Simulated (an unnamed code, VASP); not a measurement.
# Be (Beryllium): VASP beside the unnamed code, part 2 of 2

Wanted: the spread between two codes on one cell, functional and k mesh. The structure shown is the end of the unnamed-code relaxation below.

VASP 6.6.1 and the unnamed code.

So far. Step 3 (VASP: single point, LDA, pair 1): The run ends at a pressure of -5.89 GPa.

## Step 6: VASP: single point, LDA, pair 2 (continued)

Level of this step: LDA; plane waves and PAW (Be) (VASP).

Numbers of over 12 decimals in the logs are rounded to 6 here.

Parts of OUTCAR (step 6):

```text
  Total       -1.1717736     -1.1717736      0.0336018     -0.0000000      0.0000000      0.0000000
  in kB     -115.5173169   -115.5173169      3.3125795     -0.0000000      0.0000000      0.0000000
  external PRESSURE =     -75.9073514 kB  Pullay stress =       0.0000000 kB

 POSITION                                       TOTAL-FORCE (eV/Angst)
 -----------------------------------------------------------------------------------
      0.00000      1.33768      0.87395         0.000000     -0.000000      0.000000
      1.15847      0.66884      2.62186         0.000000      0.000000      0.000000
 -----------------------------------------------------------------------------------
    total drift:                               -0.000000     -0.000000     -0.000000

  FREE ENERGIE OF THE ION-ELECTRON SYSTEM (eV)
  ---------------------------------------------------
  free  energy   TOTEN  =        -8.3647896187 eV

  energy  without entropy=       -8.3652655744  energy(sigma->0) =       -8.36494827

[... 1 part as in an earlier step ...]

[... 2 further parts left out ...]
[key lines of the parts left out:]
E-fermi :   6.4073
```

The run ends at a pressure of -7.59 GPa.

## Step 7: Side by side

Compared:

```
      quantity  unnamed  VASP  difference
pressure (GPa)   -7.92  -7.59       -0.32
```

## Step 8: unnamed code: relaxation, LDA

This run makes the geometry at which the two programs are then compared. The cell compared in this pair holds 14.96 Å³, against 16.25 Å³ for the pair before.

The structure compared here is the end of the unnamed-code relaxation.

File input.yaml:

```yaml
crystal:
  lattice:
    - [2.2278249395, 0.0, 0.0]
    - [-1.1139124697, 1.9293529928, 0.0]
    - [0.0, 0.0, 3.4762727404]
  atoms:
    - { symbol: Be, position: [0.3333333333, 0.6666666667, 0.25] }
    - { symbol: Be, position: [0.6666666667, 0.3333333333, 0.75] }
kpoints:
  mp_grid: { grid: [24, 24, 12] }
hamiltonian:
  xc: lda
  pseudopotentials: { kind: paw, paw: { folder: soft_1 }, xc_functional: pbe }
scf:
  occupations: { method: methfessel_paxton, width: 0.2 }
output:
  forces: true
  stress: true
  eigenvalues: true
relax:
  adjacent_minimum: "off"
  f_tol: 0.001
  max_steps: 60
  cell: { stress_tol: 0.01, fix: [c, angles] }
```

The run is started by

```sh
> dft run input.yaml --threads 4 --pin off --max-ram 10240MiB --backend cpu --events-out ev --progress --plain --runs-dir out
```

The program printed:

```text
[...]
--- Band table (eV; the first three rows and the last of 1099) ---
[...]
--- Relaxed structure (3 steps of the walk, 3 accepted, 1 SCFs on fresh bases) ---
[...]
cell:  # Å, volume = 14.9568 Å³
    - [2.228935, -2.8881925785449523e-11, 0.0]
    - [-1.114468, 1.930315, 0.0]
    - [0.0, 0.0, 3.4762727404]
  atoms:
    - { symbol: Be, position: [0.333333, 0.666667, 0.25] }
    - { symbol: Be, position: [0.666667, 0.333333, 0.750000] }
[key lines of the parts left out:]
SCF converged after 3 iterations
Free energy (F): -176.465788 eV
Fermi energy:    8.373505 eV
P = ⅓ Tr σ = 1.3646 GPa (13.646 kbar)
```

Elapsed: 6.6 s, on 4 threads of Arm Neoverse V2, shared host; peak memory 0.44 GiB.

## Step 9: VASP: single point, LDA, pair 3

The same cell, functional (in two slightly different forms), mesh and smearing now go to VASP, with its own data sets.

File INCAR:

```
SYSTEM = Be
PREC = Accurate
ENCUT = 600
EDIFF = 1E-06
NELM = 120
ISMEAR = 1
SIGMA = 0.2
LREAL = .FALSE.
ALGO = Normal
GGA = PW92
NBANDS = 8
LORBIT = 11
LWAVE = .FALSE.
LCHARG = .FALSE.
ISIF = 2
LASPH = .TRUE.
GGA_COMPAT = .FALSE.
KPAR = 2
```

File POSCAR:

```
Be
1.0
    2.2289353243      0.0000000000      0.0000000000
   -1.1144676621      1.9303146142      0.0000000000
    0.0000000000      0.0000000000      3.4762727404
Be
2
Direct
    0.3333333454      0.6666666788      0.2500000000
    0.6666666788      0.3333333454      0.7500000000
```

File KPOINTS:

```
Automatic mesh
0
Gamma
24 24 12
0 0 0
```

Potentials, in the order of the species: Be (LDA family, release 64).

The run is started by

```sh
> mpirun -np 2 vasp_std
```

The program printed:

```text
[... set-up lines as in an earlier step ...]
 entering main loop
       N       E                     dE             d eps       ncg     rms          rms(c)
DAV:   1    -0.431134015087E+01   -0.43113E+01   -0.19911E+03  6896   0.464E+02
DAV:   2    -0.845534391272E+01   -0.41440E+01   -0.40789E+01 10880   0.461E+01
DAV:   3    -0.846879783616E+01   -0.13454E-01   -0.13444E-01  7168   0.263E+00
DAV:   4    -0.846880166932E+01   -0.38332E-05   -0.38335E-05  9848   0.471E-02
[...]
DAV:   8    -0.840881125951E+01    0.85198E-05   -0.85119E-06  7224   0.291E-02    0.549E-03
DAV:   9    -0.840881014656E+01    0.11130E-05   -0.60912E-07  8192   0.668E-03    0.530E-04
DAV:  10    -0.840881013781E+01    0.87508E-08   -0.18104E-09  3424   0.396E-04
   1 F= -.84088101E+01 E0= -.84087100E+01  d E =-.300470E-03
```

OUTCAR, selected parts (step 9):

```text
  Total        0.0380349      0.0380349      0.4203458      0.0000000      0.0000000      0.0000000
  in kB        4.0743052      4.0743052     45.0275069      0.0000000      0.0000000      0.0000000
  external PRESSURE =      17.7253725 kB  Pullay stress =       0.0000000 kB

 POSITION                                       TOTAL-FORCE (eV/Angst)
 -----------------------------------------------------------------------------------
      0.00000      1.28688      0.86907        -0.000000     -0.000000      0.000000
      1.11447      0.64344      2.60720         0.000000      0.000000      0.000000
 -----------------------------------------------------------------------------------
    total drift:                               -0.000000     -0.000000     -0.000000

  FREE ENERGIE OF THE ION-ELECTRON SYSTEM (eV)
  ---------------------------------------------------
  free  energy   TOTEN  =        -8.4088101378 eV

  energy  without entropy=       -8.4085096677  energy(sigma->0) =       -8.40870998

[... 1 part as in an earlier step ...]

[... 2 further parts left out ...]
[key lines of the parts left out:]
E-fermi :   7.1607
```

The run ends at a pressure of 1.77 GPa.

## Step 10: Differences

The two programs side by side:

```
      quantity  unnamed  VASP  difference
pressure (GPa)    1.36  1.77       -0.41
```

## Step 11: Results

```json
{
 "difference in pressure (single point, LDA, pair 1)": "-0.34 GPa",
 "difference in pressure (single point, LDA, pair 2)": "-0.32 GPa",
 "difference in pressure (single point, LDA, pair 3)": "-0.41 GPa"
}
```

In words: The difference in pressure is -0.41 GPa (single point, LDA, pair 3), within the 1 GPa picked in this series as the mark of a large difference. 5 further pairs of this series are not shown here. Such differences can come from data sets, numerical settings and the points named under the comparisons, not from the functional's error against experiment.

[Lines on the potential files, build, host, timing and source positions are cut from VASP's logs without a mark.]

[Logs are printed without paths, hosts, clocks, repeated set-up lines and the standing remarks that a program may print on its own settings, such as how far it seeks lower states.]

[Hosts, paths, dates, database ids (printed as entryN), source tags and the programs' standing remarks are cut or masked in the printed files.]

[VASP runs that did not converge can be left out without a line of their own.]
